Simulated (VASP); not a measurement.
# LuPd (Pm-3m) in VASP: a series of runs

Runs on LuPd. Level: PBEsol. Tasks: electric field gradients, single point.

Everything below comes from runs of VASP 6.6.1. Logs are shortened: lines on timing, memory, paths and dates and some standing lists are left out, and cuts for length are marked.

## (1) The cell of the first run

The structure is cubic, space group Pm-3m (No. 221). The conventional cell has a = 3.438 Å, b = 3.438 Å, c = 3.438 Å, α = 90.00°, β = 90.00°, γ = 90.00°. Within 3.9 Å of Lu (site symmetry m-3m) lie 8 Pd at 2.98 Å and 6 Lu at 3.44 Å. Within 3.9 Å of Pd (site symmetry m-3m) lie 8 Lu at 2.98 Å and 6 Pd at 3.44 Å.

## (2) Electric field gradients, PBEsol (20.31 Å³/atom)

INCAR reads:

```
SYSTEM = LuPd
PREC     = Accurate       ! precision mode
ENCUT    = 520            ! plane-wave cutoff, eV
EDIFF    = 1E-8           ! SCF threshold, eV
ISMEAR   = -1             ! smearing method
SIGMA    = 0.05           ! smearing width, eV
LREAL    = .FALSE.        ! projectors in reciprocal space
LASPH    = .TRUE.         ! aspherical terms in the spheres
NELM     = 60             ! most SCF steps
ALGO     = Normal         ! electronic algorithm
ISIF     = 2              ! what is computed and relaxed
LWAVE    = .FALSE.        ! write WAVECAR
LCHARG   = .FALSE.        ! write CHGCAR
GGA      = PS             ! functional
LEFG     = .TRUE.       
NBANDS   = 24             ! bands
```

KPOINTS reads:

```
Automatic mesh
0
G
  10 10 10
  0 0 0
```

POSCAR reads:

```
LuPd
1.0
    3.4376165532      0.0000000000      0.0000000000
    0.0000000000      3.4376165532      0.0000000000
    0.0000000000      0.0000000000      3.4376165532
Lu Pd
1 1
Direct
    0.0000000000      0.0000000000      0.0000000000
    0.5000000000      0.5000000000      0.5000000000
```

Potentials or basis: VASP PAW PBE potentials, release 64 (Lu, Pd).

Launch:

```sh
$ cat potpaw_PBE.64/Lu/POTCAR potpaw_PBE.64/Pd/POTCAR > POTCAR
$ mpirun -np 1 vasp_std > vasp.out
```

OUTCAR:

```text
SYSTEM = LuPd
   PREC = Accurate
   ENCUT = 520
   EDIFF = 1E-8
   ISMEAR = -1
   LREAL = .FALSE.
   LASPH = .TRUE.
   NELM = 60
   ISIF = 2
   GGA = PS

 ion  position               nearest neighbor table
   1  0.000  0.000  0.000-   2 2.98   2 2.98   2 2.98   2 2.98   2 2.98   2 2.98   2 2.98   2 2.98

   2  0.500  0.500  0.500-   1 2.98   1 2.98   1 2.98   1 2.98   1 2.98   1 2.98   1 2.98   1 2.98

  LATTYP: Found a simple cubic cell.
 ALAT       =     3.4376165532

  Lattice vectors:

 A1 = (   3.4376165532,   0.0000000000,   0.0000000000)
 A2 = (   0.0000000000,   3.4376165532,   0.0000000000)
 A3 = (   0.0000000000,   0.0000000000,   3.4376165532)

Analysis of symmetry for initial positions (statically):
=====================================================================
 Subroutine PRICEL returns:
 Original cell was already a primitive cell.

 Routine SETGRP: Setting up the symmetry group for a
 simple cubic supercell.

 Subroutine GETGRP returns: Found 48 space group operations
 (whereof 48 operations were pure point group operations)
 out of a pool of 48 trial point group operations.

The static configuration has the point symmetry O_h .

Analysis of symmetry for dynamics (positions and initial velocities):
=====================================================================
 Subroutine PRICEL returns:
 Original cell was already a primitive cell.

 Routine SETGRP: Setting up the symmetry group for a
 simple cubic supercell.

 Subroutine GETGRP returns: Found 48 space group operations
 (whereof 48 operations were pure point group operations)
 out of a pool of 48 trial point group operations.

The dynamic configuration has the point symmetry O_h .

 Subroutine INISYM returns: Found 48 space group operations
 (whereof 48 operations are pure point group operations),
 and found     1 'primitive' translations

----------------------------------------------------------------------------------------

                                     Primitive cell

  volume of cell :      40.6230

  direct lattice vectors                    reciprocal lattice vectors
     3.437616553  0.000000000  0.000000000     0.290899228  0.000000000  0.000000000
     0.000000000  3.437616553  0.000000000     0.000000000  0.290899228  0.000000000
     0.000000000  0.000000000  3.437616553     0.000000000  0.000000000  0.290899228

  length of vectors
     3.437616553  3.437616553  3.437616553     0.290899228  0.290899228  0.290899228

  position of ions in fractional coordinates (direct lattice)
     0.000000000  0.000000000  0.000000000
     0.500000000  0.500000000  0.500000000

  ion indices of the primitive-cell ions
   primitive index   ion index
                 1           1
                 2           2

----------------------------------------------------------------------------------------

 KPOINTS: Automatic mesh

Automatic generation of k-mesh.
 Grid dimensions read from file:
 generate k-points for:   10   10   10

 Generating k-lattice:

  Cartesian coordinates                     Fractional coordinates (reciprocal lattice)
     0.029089923  0.000000000  0.000000000     0.100000000  0.000000000  0.000000000
     0.000000000  0.029089923  0.000000000     0.000000000  0.100000000  0.000000000
     0.000000000  0.000000000  0.029089923     0.000000000  0.000000000  0.100000000

  Length of vectors
     0.029089923  0.029089923  0.029089923

  Shift w.r.t. Gamma in fractional coordinates (k-lattice)
     0.000000000  0.000000000  0.000000000

 Subroutine IBZKPT returns following result:
 ===========================================

 Found     56 irreducible k-points:

 Following reciprocal coordinates:
            Coordinates               Weight
  0.000000  0.000000  0.000000      1.000000
  0.100000  0.000000  0.000000      6.000000
  0.200000  0.000000  0.000000      6.000000
  0.300000  0.000000  0.000000      6.000000
  0.400000  0.000000  0.000000      6.000000
  0.500000  0.000000  0.000000      3.000000
[... 16 lines left out ...]
  0.200000  0.100000  0.100000     24.000000
  0.300000  0.100000  0.100000     24.000000
 [... further k-points ...]
   k-points           NKPTS =     56   k-points in BZ     NKDIM =     56   number of bands    NBANDS=     24
   number of dos      NEDOS =    301   number of ions     NIONS =      2
   total plane-waves  NPLWV =  21952
   dimension x,y,z NGX =    28 NGY =   28 NGZ =   28
   dimension x,y,z NGXF=    56 NGYF=   56 NGZF=   56
   ions per type =               1   1
   NGX,Y,Z   is equivalent  to a cutoff of  13.54, 13.54, 13.54 a.u.
   NGXF,Y,Z  is equivalent  to a cutoff of  27.08, 27.08, 27.08 a.u.
 SYSTEM =  LuPd
   PREC   = accura    normal or accurate (medium, high low for compatibility)
   ISTART =      0    job   : 0-new  1-cont  2-samecut
   ICHARG =      2    charge: 1-file 2-atom 10-const
   ISPIN  =      1    spin polarized calculation?
   LNONCOLLINEAR =      F non collinear calculations
   LSORBIT =      F    spin-orbit coupling
   LASPH  =      T    aspherical Exc in radial PAW
   ENCUT  =  520.0 eV  38.22 Ry    6.18 a.u.   6.39  6.39  6.39*2*pi/ulx,y,z
   NELM   =     60;   NELMIN=  2; NELMDL= -5     # of ELM steps
   EDIFF  = 0.1E-07   stopping-criterion for ELM
   LREAL  =      F    real-space projection
   EDIFFG = 0.1E-06   stopping-criterion for IOM
   NSW    =      0    number of steps for IOM
   IBRION =     -1    ionic relax: 0-MD 1-quasi-New 2-CG
   NFREE  =      0    steps in history (QN), initial steepest desc. (CG)
   ISIF   =      2    stress and relaxation
   ISYM   =      2    0-nonsym 1-usesym 2-fastsym
   POTIM  = 0.5000    time-step for ionic-motion
   TEBEG  =    0.0;   TEEND  =   0.0 temperature during run
   PSTRESS=    0.0 pullay stress
   NELECT =      35.0000    total number of electrons
   NUPDOWN=      -1.0000    fix difference up-down
   EMIN   =  10.00;   EMAX   =-10.00  energy-range for DOS
   EFERMI =   0.00;   METHOD = LEGACY
   ISMEAR =    -1;   SIGMA  =   0.05  broadening in eV -4-tet -1-fermi 0-gaus
   EFERMI_NEDOS =   21; number of points for ismear=-14 and -15
   IALGO  =     38    algorithm
   IMIX   =      4    mixing-type and parameters
     AMIX     =   0.40;   BMIX     =  1.00
     AMIX_MAG =   1.60;   BMIX_MAG =  1.00
  volume/ion in A,a.u.               =      20.31       137.07
  Fermi-wavevector in a.u.,A,eV,Ry     =   1.557782  2.943782 33.017061  2.426685
  Thomas-Fermi vector in A             =   2.661382
   LORBIT       =      0    0 simple, 1 ext, 2 COOP (PROOUT), +10 PAW based schemes
   GGA     = PS    functional components
   LHFCALC =     F    Hartree Fock is set to
   AEXX    =    0.0000 exact exchange contribution
   IVDW    =     0    specifies the selected vdW correction
   LEPSILON=     F    determine dielectric tensor
   LRPA    =     F    only Hartree local field effects (RPA)
 non-spin polarized calculation
  energy-cutoff  :      520.00
  volume of cell :       40.62
 maximum number of plane-waves:      1108
 NGX is ok and might be reduce to    28
   NGX = 13   NGY = 13   NGZ = 13

 number of electron      34.9999992 magnetization

 Free energy of the ion-electron system (eV)
  ---------------------------------------------------
  ext. energy  EPLUGINS =         0.00000000
  ---------------------------------------------------
  free energy    TOTEN  =       -12.68368129 eV

  energy without entropy =      -12.66831185  energy(sigma->0) =      -12.67599657

 E-fermi :   5.5177     XC(G=0): -12.1135

 val. band max:        5.5164280507   @ k =   0.5000   0.5000   0.2000
 cond. band min:       5.5367511392   @ k =   0.4000   0.3000   0.1000
 fundamental gap:      0.0203230885
 Fermi energy:         5.5177221123

 k-point     1 :       0.0000    0.0000    0.0000
  band No.  band energies     occupation
      1     -50.7820      2.00000
      2     -21.3311      2.00000
      3     -21.3311      2.00000
      4     -21.3311      2.00000
      5      -1.5394      2.00000
      6       0.5317      2.00000
[... 16 lines left out ...]
     23      12.6092      0.00000
     24      12.6092      0.00000

 k-point     2 :       0.1000    0.0000    0.0000
  band No.  band energies     occupation
      1     -50.7809      2.00000
      2     -21.3607      2.00000
      3     -21.3292      2.00000
      4     -21.3292      2.00000
      5      -1.3584      2.00000
      6       0.5070      2.00000
[... 586 lines left out ...]
 k-point    24 :       0.3000    0.1000    0.1000
  band No.  band energies     occupation
      1     -50.7727      2.00000
      2     -21.5227      2.00000
      3     -21.3437      2.00000
      4     -21.3425      2.00000
      5       0.1914      2.00000
      6       0.4415      2.00000
[... 16 lines left out ...]
     23      11.9168      0.00000
     24      15.5809      0.00000

 [... further k-points ...]

------------------------ aborting loop because EDIFF is reached ----------------------------------------

  FORCE on cell =-STRESS in cart. coord.  units (eV):
  Direction    XX          YY          ZZ          XY          YZ          ZX
  --------------------------------------------------------------------------------------
  -------------------------------------------------------------------------------------
  Total       -0.9885249     -0.9885249     -0.9885249     -0.0000000     -0.0000000     -0.0000000
  in kB      -38.9875446    -38.9875446    -38.9875446     -0.0000000     -0.0000000     -0.0000000
  external PRESSURE =     -38.9875446 kB  Pullay stress =       0.0000000 kB

 VOLUME and BASIS-vectors are now :
 -----------------------------------------------------------------------------
  energy-cutoff  :      520.00
  volume of cell :       40.62
      direct lattice vectors                 reciprocal lattice vectors
     3.437616553  0.000000000  0.000000000     0.290899228  0.000000000  0.000000000
     0.000000000  3.437616553  0.000000000     0.000000000  0.290899228  0.000000000
     0.000000000  0.000000000  3.437616553     0.000000000  0.000000000  0.290899228

 POSITION                                       TOTAL-FORCE (eV/Angst)
 -----------------------------------------------------------------------------------
      0.00000      0.00000      0.00000         0.000000      0.000000      0.000000
      1.71881      1.71881      1.71881         0.000000      0.000000      0.000000
 -----------------------------------------------------------------------------------
    total drift:                               -0.000000      0.000000      0.000000

  FREE ENERGIE OF THE ION-ELECTRON SYSTEM (eV)
  ---------------------------------------------------
  free  energy   TOTEN  =       -12.6836812931 eV

  energy  without entropy=      -12.6683118468  energy(sigma->0) =      -12.67599657

 Electric field gradients (V/A^2)
---------------------------------------------------------------------
 ion       V_xx      V_yy      V_zz      V_xy      V_xz      V_yz
---------------------------------------------------------------------
   1       0.000     0.000    -0.000    -0.000    -0.000     0.000
   2       0.000     0.000     0.000     0.000    -0.000    -0.000
---------------------------------------------------------------------

 Electric field gradients after diagonalization (V/A^2)
 (convention: |V_zz| > |V_xx| > |V_yy|)
----------------------------------------------------------------------
 ion       V_xx      V_yy      V_zz     asymmetry (V_yy - V_xx)/ V_zz
----------------------------------------------------------------------
   1       0.000     0.000    -0.000       0.235
   2       0.000     0.000     0.000      -0.683
----------------------------------------------------------------------

           NMR quadrupolar parameters

 Cq : quadrupolar parameter    Cq=e*Q*V_zz/h
 eta: asymmetry parameters     (V_yy - V_xx)/ V_zz
 Q  : nuclear electric quadrupole moment in mb (millibarn)
----------------------------------------------------------------------
 ion       Cq(MHz)       eta       Q (mb)
----------------------------------------------------------------------
   1      -0.000       0.235       1.000
   2       0.000      -0.683       1.000
----------------------------------------------------------------------
```

Wall time 88 s (1 thread of Intel Xeon 8259CL, shared host); peak memory 0.21 GiB.

Results:

```yaml
Free_energy: -12.6837 eV
Pressure: -3.9 GPa
Band_gap_on_the_k_mesh: zero (an odd number of electrons rules out a gap without spin polarisation)
Largest_electric_field_gradient_by_atom: zero within the noise of the run
```

Caveat: the cell stands under tension; the PAW data sets were made with another functional, which shifts forces and pressure a little; spin-orbit coupling is left out, which moves the levels of the heavy elements.

[end of part 1 of 3]
